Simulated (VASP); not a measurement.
# GaAsO4 (P3_121) in VASP: electric field gradients with r2SCAN

Aim: the electric field gradients of GaAsO4 with r2SCAN.

All numbers are computed with VASP 6.6.1; they aren't measurements. Logs are shortened: lines on timing, memory, paths and dates and some standing lists are left out, and cuts for length are marked.

## 1. The cell of the first run

Symmetry: P3_121, No. 152, trigonal system. The conventional cell has a = 5.040 Å, b = 5.040 Å, c = 11.408 Å, α = 90.00°, β = 90.00°, γ = 120.00°. Ga (site symmetry 2) has 4 O at 1.85 to 1.86 Å within 2.5 Å. Within 2.3 Å of As (site symmetry 2) lie 4 O at 1.70 to 1.71 Å. Within 2.3 Å of O (site symmetry 1) lie 1 As at 1.71 Å and 1 Ga at 1.85 Å. Within 2.3 Å of O (site symmetry 1) lie 1 As at 1.70 Å and 1 Ga at 1.86 Å.

## 2. Electric field gradients, r2SCAN

Contents of POSCAR:

```
GaAsO4
1.0
    5.0400000000      0.0000000000      0.0000000000
   -2.5200000000      4.3647680351      0.0000000000
    0.0000000000      0.0000000000     11.4080000000
Ga As O
3 3 12
Direct
    0.4489668979      0.0000000000      0.3333333333
    0.0000000000      0.4489668979      0.6666666667
    0.5510331021      0.5510331021      0.0000000000
    0.4485882668      0.0000000000      0.8333333333
    0.0000000000      0.4485882668      0.1666666667
    0.5514117332      0.5514117332      0.5000000000
    0.3934433699      0.3190975797      0.3810944042
    0.6809024203      0.0743457902      0.7144277375
    0.9256542098      0.6065566301      0.0477610708
    0.3190975797      0.3934433699      0.6189055958
    0.0743457902      0.6809024203      0.2855722625
    0.6065566301      0.9256542098      0.9522389292
    0.3943493331      0.2968268315      0.8702961366
    0.7031731685      0.0975225016      0.2036294700
    0.9024774984      0.6056506669      0.5369628033
    0.2968268315      0.3943493331      0.1297038634
    0.0975225016      0.7031731685      0.7963705300
    0.6056506669      0.9024774984      0.4630371967
```

Contents of INCAR.step1:

```
ALGO = Normal
EDIFF = 1E-4
ENCUT = 520
GGA = PE
ISMEAR = -1
LASPH = True
LCHARG = False
LREAL = Auto
LWAVE = True
NBANDS = 78
NELM = 100
PREC = Accurate
SIGMA = 0.02
```

Contents of INCAR.step2:

```
ALGO = Normal
EDIFF = 1E-8
ENCUT = 520
ISIF = 2
ISMEAR = -1
ISTART = 1
LASPH = True
LCHARG = False
LEFG = True
LMIXTAU = True
LREAL = Auto
LWAVE = False
METAGGA = R2SCAN
NBANDS = 78
NELM = 100
PREC = Accurate
SIGMA = 0.02
```

Contents of KPOINTS:

```
k-points
0
Gamma
  5 5 2
```

Potentials or basis: VASP PAW PBE potentials, release 64 (Ga_d, As, O).

On the command line:

```console
cat potpaw_PBE.64/Ga_d/POTCAR potpaw_PBE.64/As/POTCAR potpaw_PBE.64/O/POTCAR > POTCAR
cp INCAR.step1 INCAR
mpirun -np 1 vasp_std > vasp.out
cp INCAR.step2 INCAR
mpirun -np 1 vasp_std > vasp.out
```

OUTCAR:

```text
EDIFF = 1E-8
   ENCUT = 520
   ISIF = 2
   ISMEAR = -1
   ISTART = 1
   LASPH = True
   LREAL = Auto
   METAGGA = R2SCAN
   NELM = 100
   PREC = Accurate

 ion  position               nearest neighbor table
   1  0.449  0.000  0.333-  11 1.85   7 1.85  14 1.86  18 1.86
   2  0.000  0.449  0.667-   8 1.85  10 1.85  17 1.86  15 1.86
   3  0.551  0.551  0.000-   9 1.85  12 1.85  16 1.86  13 1.86
   4  0.449  0.000  0.833-  13 1.70  17 1.70   8 1.71  12 1.71
   5  0.000  0.449  0.167-  16 1.70  14 1.70  11 1.71   9 1.71
   6  0.551  0.551  0.500-  15 1.70  18 1.70  10 1.71   7 1.71
   7  0.393  0.319  0.381-   6 1.71   1 1.85
   8  0.681  0.074  0.714-   4 1.71   2 1.85
   9  0.926  0.607  0.048-   5 1.71   3 1.85
  10  0.319  0.393  0.619-   6 1.71   2 1.85
  11  0.074  0.681  0.286-   5 1.71   1 1.85
  12  0.607  0.926  0.952-   4 1.71   3 1.85
  13  0.394  0.297  0.870-   4 1.70   3 1.86
  14  0.703  0.098  0.204-   5 1.70   1 1.86
  15  0.902  0.606  0.537-   6 1.70   2 1.86
  16  0.297  0.394  0.130-   5 1.70   3 1.86
  17  0.098  0.703  0.796-   4 1.70   2 1.86
  18  0.606  0.902  0.463-   6 1.70   1 1.86

  LATTYP: Found a hexagonal cell.
 ALAT       =     5.0400000000
 C/A-ratio  =     2.2634920635

  Lattice vectors:

 A1 = (   5.0400000000,   0.0000000000,   0.0000000000)
 A2 = (  -2.5200000000,   4.3647680351,   0.0000000000)
 A3 = (   0.0000000000,   0.0000000000,  11.4080000000)

Analysis of symmetry for initial positions (statically):
=====================================================================
 Subroutine PRICEL returns:
 Original cell was already a primitive cell.

 Routine SETGRP: Setting up the symmetry group for a
 hexagonal supercell.

 Subroutine GETGRP returns: Found  6 space group operations
 (whereof  2 operations were pure point group operations)
 out of a pool of 24 trial point group operations.

The static configuration has the point symmetry C_2 .
 The point group associated with its full space group is D_3 .

Analysis of symmetry for dynamics (positions and initial velocities):
=====================================================================
 Subroutine PRICEL returns:
 Original cell was already a primitive cell.

 Routine SETGRP: Setting up the symmetry group for a
 hexagonal supercell.

 Subroutine GETGRP returns: Found  6 space group operations
 (whereof  2 operations were pure point group operations)
 out of a pool of 24 trial point group operations.

The dynamic configuration has the point symmetry C_2 .
 The point group associated with its full space group is D_3 .

 Subroutine INISYM returns: Found  6 space group operations
 (whereof  2 operations are pure point group operations),
 and found     1 'primitive' translations

----------------------------------------------------------------------------------------

                                     Primitive cell

  volume of cell :     250.9581

  direct lattice vectors                    reciprocal lattice vectors
     5.040000000  0.000000000  0.000000000     0.198412698  0.114553625  0.000000000
    -2.520000000  4.364768035  0.000000000     0.000000000  0.229107250  0.000000000
     0.000000000  0.000000000 11.408000000     0.000000000  0.000000000  0.087657784

  length of vectors
     5.040000000  5.040000000 11.408000000     0.229107250  0.229107250  0.087657784

  position of ions in fractional coordinates (direct lattice)
     0.448966898  0.000000000  0.333333333
     0.000000000  0.448966898  0.666666667
     0.551033102  0.551033102  0.000000000
     0.448588267  0.000000000  0.833333333
     0.000000000  0.448588267  0.166666667
     0.551411733  0.551411733  0.500000000
[... 10 lines left out ...]
     0.097522502  0.703173169  0.796370530
     0.605650667  0.902477498  0.463037197

  ion indices of the primitive-cell ions
   primitive index   ion index
                 1           1
[... 77 lines left out ...]
   NSW    =      0    number of steps for IOM
   IBRION =     -1    ionic relax: 0-MD 1-quasi-New 2-CG
   NFREE  =      0    steps in history (QN), initial steepest desc. (CG)
   ISIF   =      2    stress and relaxation
   ISYM   =      2    0-nonsym 1-usesym 2-fastsym
   POTIM  = 0.5000    time-step for ionic-motion
   TEBEG  =    0.0;   TEEND  =   0.0 temperature during run
   PSTRESS=    0.0 pullay stress
   NELECT =     126.0000    total number of electrons
   NUPDOWN=      -1.0000    fix difference up-down
   EMIN   =  10.00;   EMAX   =-10.00  energy-range for DOS
   EFERMI =   0.00;   METHOD = LEGACY
   ISMEAR =    -1;   SIGMA  =   0.02  broadening in eV -4-tet -1-fermi 0-gaus
   EFERMI_NEDOS =   21; number of points for ismear=-14 and -15
   IALGO  =     38    algorithm
   IMIX   =      4    mixing-type and parameters
     AMIX     =   0.40;   BMIX     =  1.00
     AMIX_MAG =   1.60;   BMIX_MAG =  1.00
  volume/ion in A,a.u.               =      13.94        94.09
  Fermi-wavevector in a.u.,A,eV,Ry     =   1.301162  2.458839 23.034960  1.693022
  Thomas-Fermi vector in A             =   2.432313
   LORBIT       =      0    0 simple, 1 ext, 2 COOP (PROOUT), +10 PAW based schemes
   METAGGA = R2SCAN    functional components
   LHFCALC =     F    Hartree Fock is set to
   AEXX    =    0.0000 exact exchange contribution
   IVDW    =     0    specifies the selected vdW correction
   LEPSILON=     F    determine dielectric tensor
   LRPA    =     F    only Hartree local field effects (RPA)
 non-spin polarized calculation
  energy-cutoff  :      520.00
  volume of cell :      250.96
 maximum number of plane-waves:      6799
 NGX is ok and might be reduce to    40
   NGX = 19   NGY = 19   NGZ = 43

 number of electron     125.9999974 magnetization

 Free energy of the ion-electron system (eV)
  ---------------------------------------------------
  ext. energy  EPLUGINS =         0.00000000
  ---------------------------------------------------
  free energy    TOTEN  =      -179.54774612 eV

  energy without entropy =     -179.54774612  energy(sigma->0) =     -179.54774612

 E-fermi :   0.2177     XC(G=0): -10.0328

 val. band max:       -0.2780838649   @ k =   0.4000   0.2000   0.0000
 cond. band min:       3.5367894126   @ k =   0.0000   0.0000   0.0000
 fundamental gap:      3.8148732775
 Fermi energy:         0.2176919848

 k-point     1 :       0.0000    0.0000    0.0000
  band No.  band energies     occupation
      1     -20.4634      2.00000
      2     -20.2280      2.00000
      3     -20.2280      2.00000
      4     -18.4934      2.00000
      5     -18.4934      2.00000
      6     -18.2866      2.00000
[... 769 lines left out ...]
     74       9.4290      0.00000
     75       9.4952      0.00000
 [bands above 75 left out]

------------------------ aborting loop because EDIFF is reached ----------------------------------------

  FORCE on cell =-STRESS in cart. coord.  units (eV):
  Direction    XX          YY          ZZ          XY          YZ          ZX
  --------------------------------------------------------------------------------------
  -------------------------------------------------------------------------------------
  Total       -4.8980078     -4.8980078     -3.8066261      0.0000000     -0.0000000      0.0000000
  in kB      -31.2700689    -31.2700689    -24.3024237      0.0000000     -0.0000000      0.0000000
  external PRESSURE =     -28.9475205 kB  Pullay stress =       0.0000000 kB

 VOLUME and BASIS-vectors are now :
 -----------------------------------------------------------------------------
  energy-cutoff  :      520.00
  volume of cell :      250.96
      direct lattice vectors                 reciprocal lattice vectors
     5.040000000  0.000000000  0.000000000     0.198412698  0.114553625  0.000000000
    -2.520000000  4.364768035  0.000000000     0.000000000  0.229107250  0.000000000
     0.000000000  0.000000000 11.408000000     0.000000000  0.000000000  0.087657784

 POSITION                                       TOTAL-FORCE (eV/Angst)
 -----------------------------------------------------------------------------------
      2.26279      0.00000      3.80267        -0.036838     -0.000000      0.000000
     -1.13140      1.95964      7.60533         0.018419     -0.031903      0.000000
      1.38860      2.40513      0.00000         0.018419      0.031903      0.000000
      2.26088      0.00000      9.50667        -0.052982     -0.000000      0.000000
     -1.13044      1.95798      1.90133         0.026491     -0.045884      0.000000
      1.38956      2.40678      5.70400         0.026491      0.045884      0.000000
[... 10 lines left out ...]
     -1.28048      3.06919      9.08500         0.279188      0.133397     -0.098831
      0.77824      3.93910      5.28233        -0.024069     -0.308482     -0.098831
 -----------------------------------------------------------------------------------
    total drift:                                0.000289      0.000501      0.000002

  FREE ENERGIE OF THE ION-ELECTRON SYSTEM (eV)
  ---------------------------------------------------
  free  energy   TOTEN  =      -179.5477461207 eV

  energy  without entropy=     -179.5477461207  energy(sigma->0) =     -179.54774612

 Electric field gradients (V/A^2)
---------------------------------------------------------------------
 ion       V_xx      V_yy      V_zz      V_xy      V_xz      V_yz
---------------------------------------------------------------------
   1      14.130    -1.566   -12.564    -0.004    -0.000    -6.372
   2       2.361    10.202   -12.564    -6.798     5.519     3.186
   3       2.361    10.203   -12.564     6.791    -5.519     3.186
   4       6.605    -2.966    -3.639     0.000     0.000    -5.413
   5      -0.574     4.213    -3.639    -4.145     4.688     2.706
   6      -0.574     4.213    -3.639     4.145    -4.687     2.706
[... 10 lines left out ...]
  17     -13.749    40.115   -26.366    92.323    17.130    78.148
  18     -53.305    79.670   -26.365   -69.485    59.113   -53.909
---------------------------------------------------------------------

 Electric field gradients after diagonalization (V/A^2)
 (convention: |V_zz| > |V_xx| > |V_yy|)
----------------------------------------------------------------------
 ion       V_xx      V_yy      V_zz     asymmetry (V_yy - V_xx)/ V_zz
----------------------------------------------------------------------
   1      14.130     1.352   -15.482       0.825
   2      14.130     1.352   -15.482       0.825
   3      14.123     1.358   -15.481       0.825
   4       6.605     2.120    -8.726       0.514
   5       6.605     2.120    -8.726       0.514
   6       6.606     2.120    -8.726       0.514
[... 10 lines left out ...]
  17    -103.892   -37.918   141.810       0.465
  18    -103.892   -37.918   141.810       0.465
----------------------------------------------------------------------

           NMR quadrupolar parameters

 Cq : quadrupolar parameter    Cq=e*Q*V_zz/h
 eta: asymmetry parameters     (V_yy - V_xx)/ V_zz
 Q  : nuclear electric quadrupole moment in mb (millibarn)
----------------------------------------------------------------------
 ion       Cq(MHz)       eta       Q (mb)
----------------------------------------------------------------------
   1      -0.037       0.825       1.000
   2      -0.037       0.825       1.000
   3      -0.037       0.825       1.000
   4      -0.021       0.514       1.000
   5      -0.021       0.514       1.000
   6      -0.021       0.514       1.000
[... 10 lines left out ...]
  17       0.343       0.465       1.000
  18       0.343       0.465       1.000
----------------------------------------------------------------------
```

Wall time 17 min (1 thread of AMD EPYC 7R13 (Zen 3), shared host); peak memory 0.44 GiB.

Results:

| Quantity | Value |
| --- | --- |
| Free energy | -179.5477 eV |
| Pressure | -2.9 GPa |
| Largest force | 0.358 eV/Å |
| Band gap on the k mesh | 3.81 eV (least direct gap 3.87 eV) |
| Largest electric field gradient by atom | Ga -15.5; As -8.7; O +140.6, +141.8 (each value once) V/Å² |

Forces in eV/Å, atoms in the order of the input:
```
Ga  -0.037  0.000  0.000
Ga   0.018 -0.032  0.000
Ga   0.018  0.032  0.000
As  -0.053  0.000  0.000
As   0.026 -0.046  0.000
As   0.026  0.046  0.000
O    0.214  0.084  0.274
O   -0.180  0.144  0.274
O   -0.034 -0.228  0.274
O   -0.034  0.228 -0.274
O    0.214 -0.084 -0.274
O   -0.180 -0.144 -0.274
O    0.279 -0.133  0.099
O   -0.024  0.308  0.099
O   -0.255 -0.175  0.099
O   -0.255  0.175 -0.099
O    0.279  0.133 -0.099
O   -0.024 -0.308 -0.099
```

Electric field gradients, principal values (V/Å²):
```csv
atom,least,middle,greatest (by size)
1 Ga,1.352,14.130,-15.482
2 Ga,1.352,14.130,-15.482
3 Ga,1.358,14.123,-15.481
4 As,2.120,6.605,-8.726
5 As,2.120,6.605,-8.726
6 As,2.120,6.606,-8.726
7 O,-31.570,-109.002,140.571
8 O,-31.569,-109.002,140.571
9 O,-31.570,-109.002,140.571
10 O,-31.570,-109.002,140.571
11 O,-31.569,-109.002,140.571
12 O,-31.570,-109.002,140.571
13 O,-37.918,-103.892,141.810
14 O,-37.918,-103.892,141.810
15 O,-37.918,-103.892,141.810
16 O,-37.918,-103.892,141.810
17 O,-37.918,-103.892,141.810
18 O,-37.918,-103.892,141.810
```

Caveat: without QUAD_EFG the Cq values of the log hold for a quadrupole moment of 1 mb, not for the nuclei; the PAW data sets were made with another functional, which shifts forces and pressure a little; an odd mesh through Γ misses points on the zone boundary, where band edges can lie.
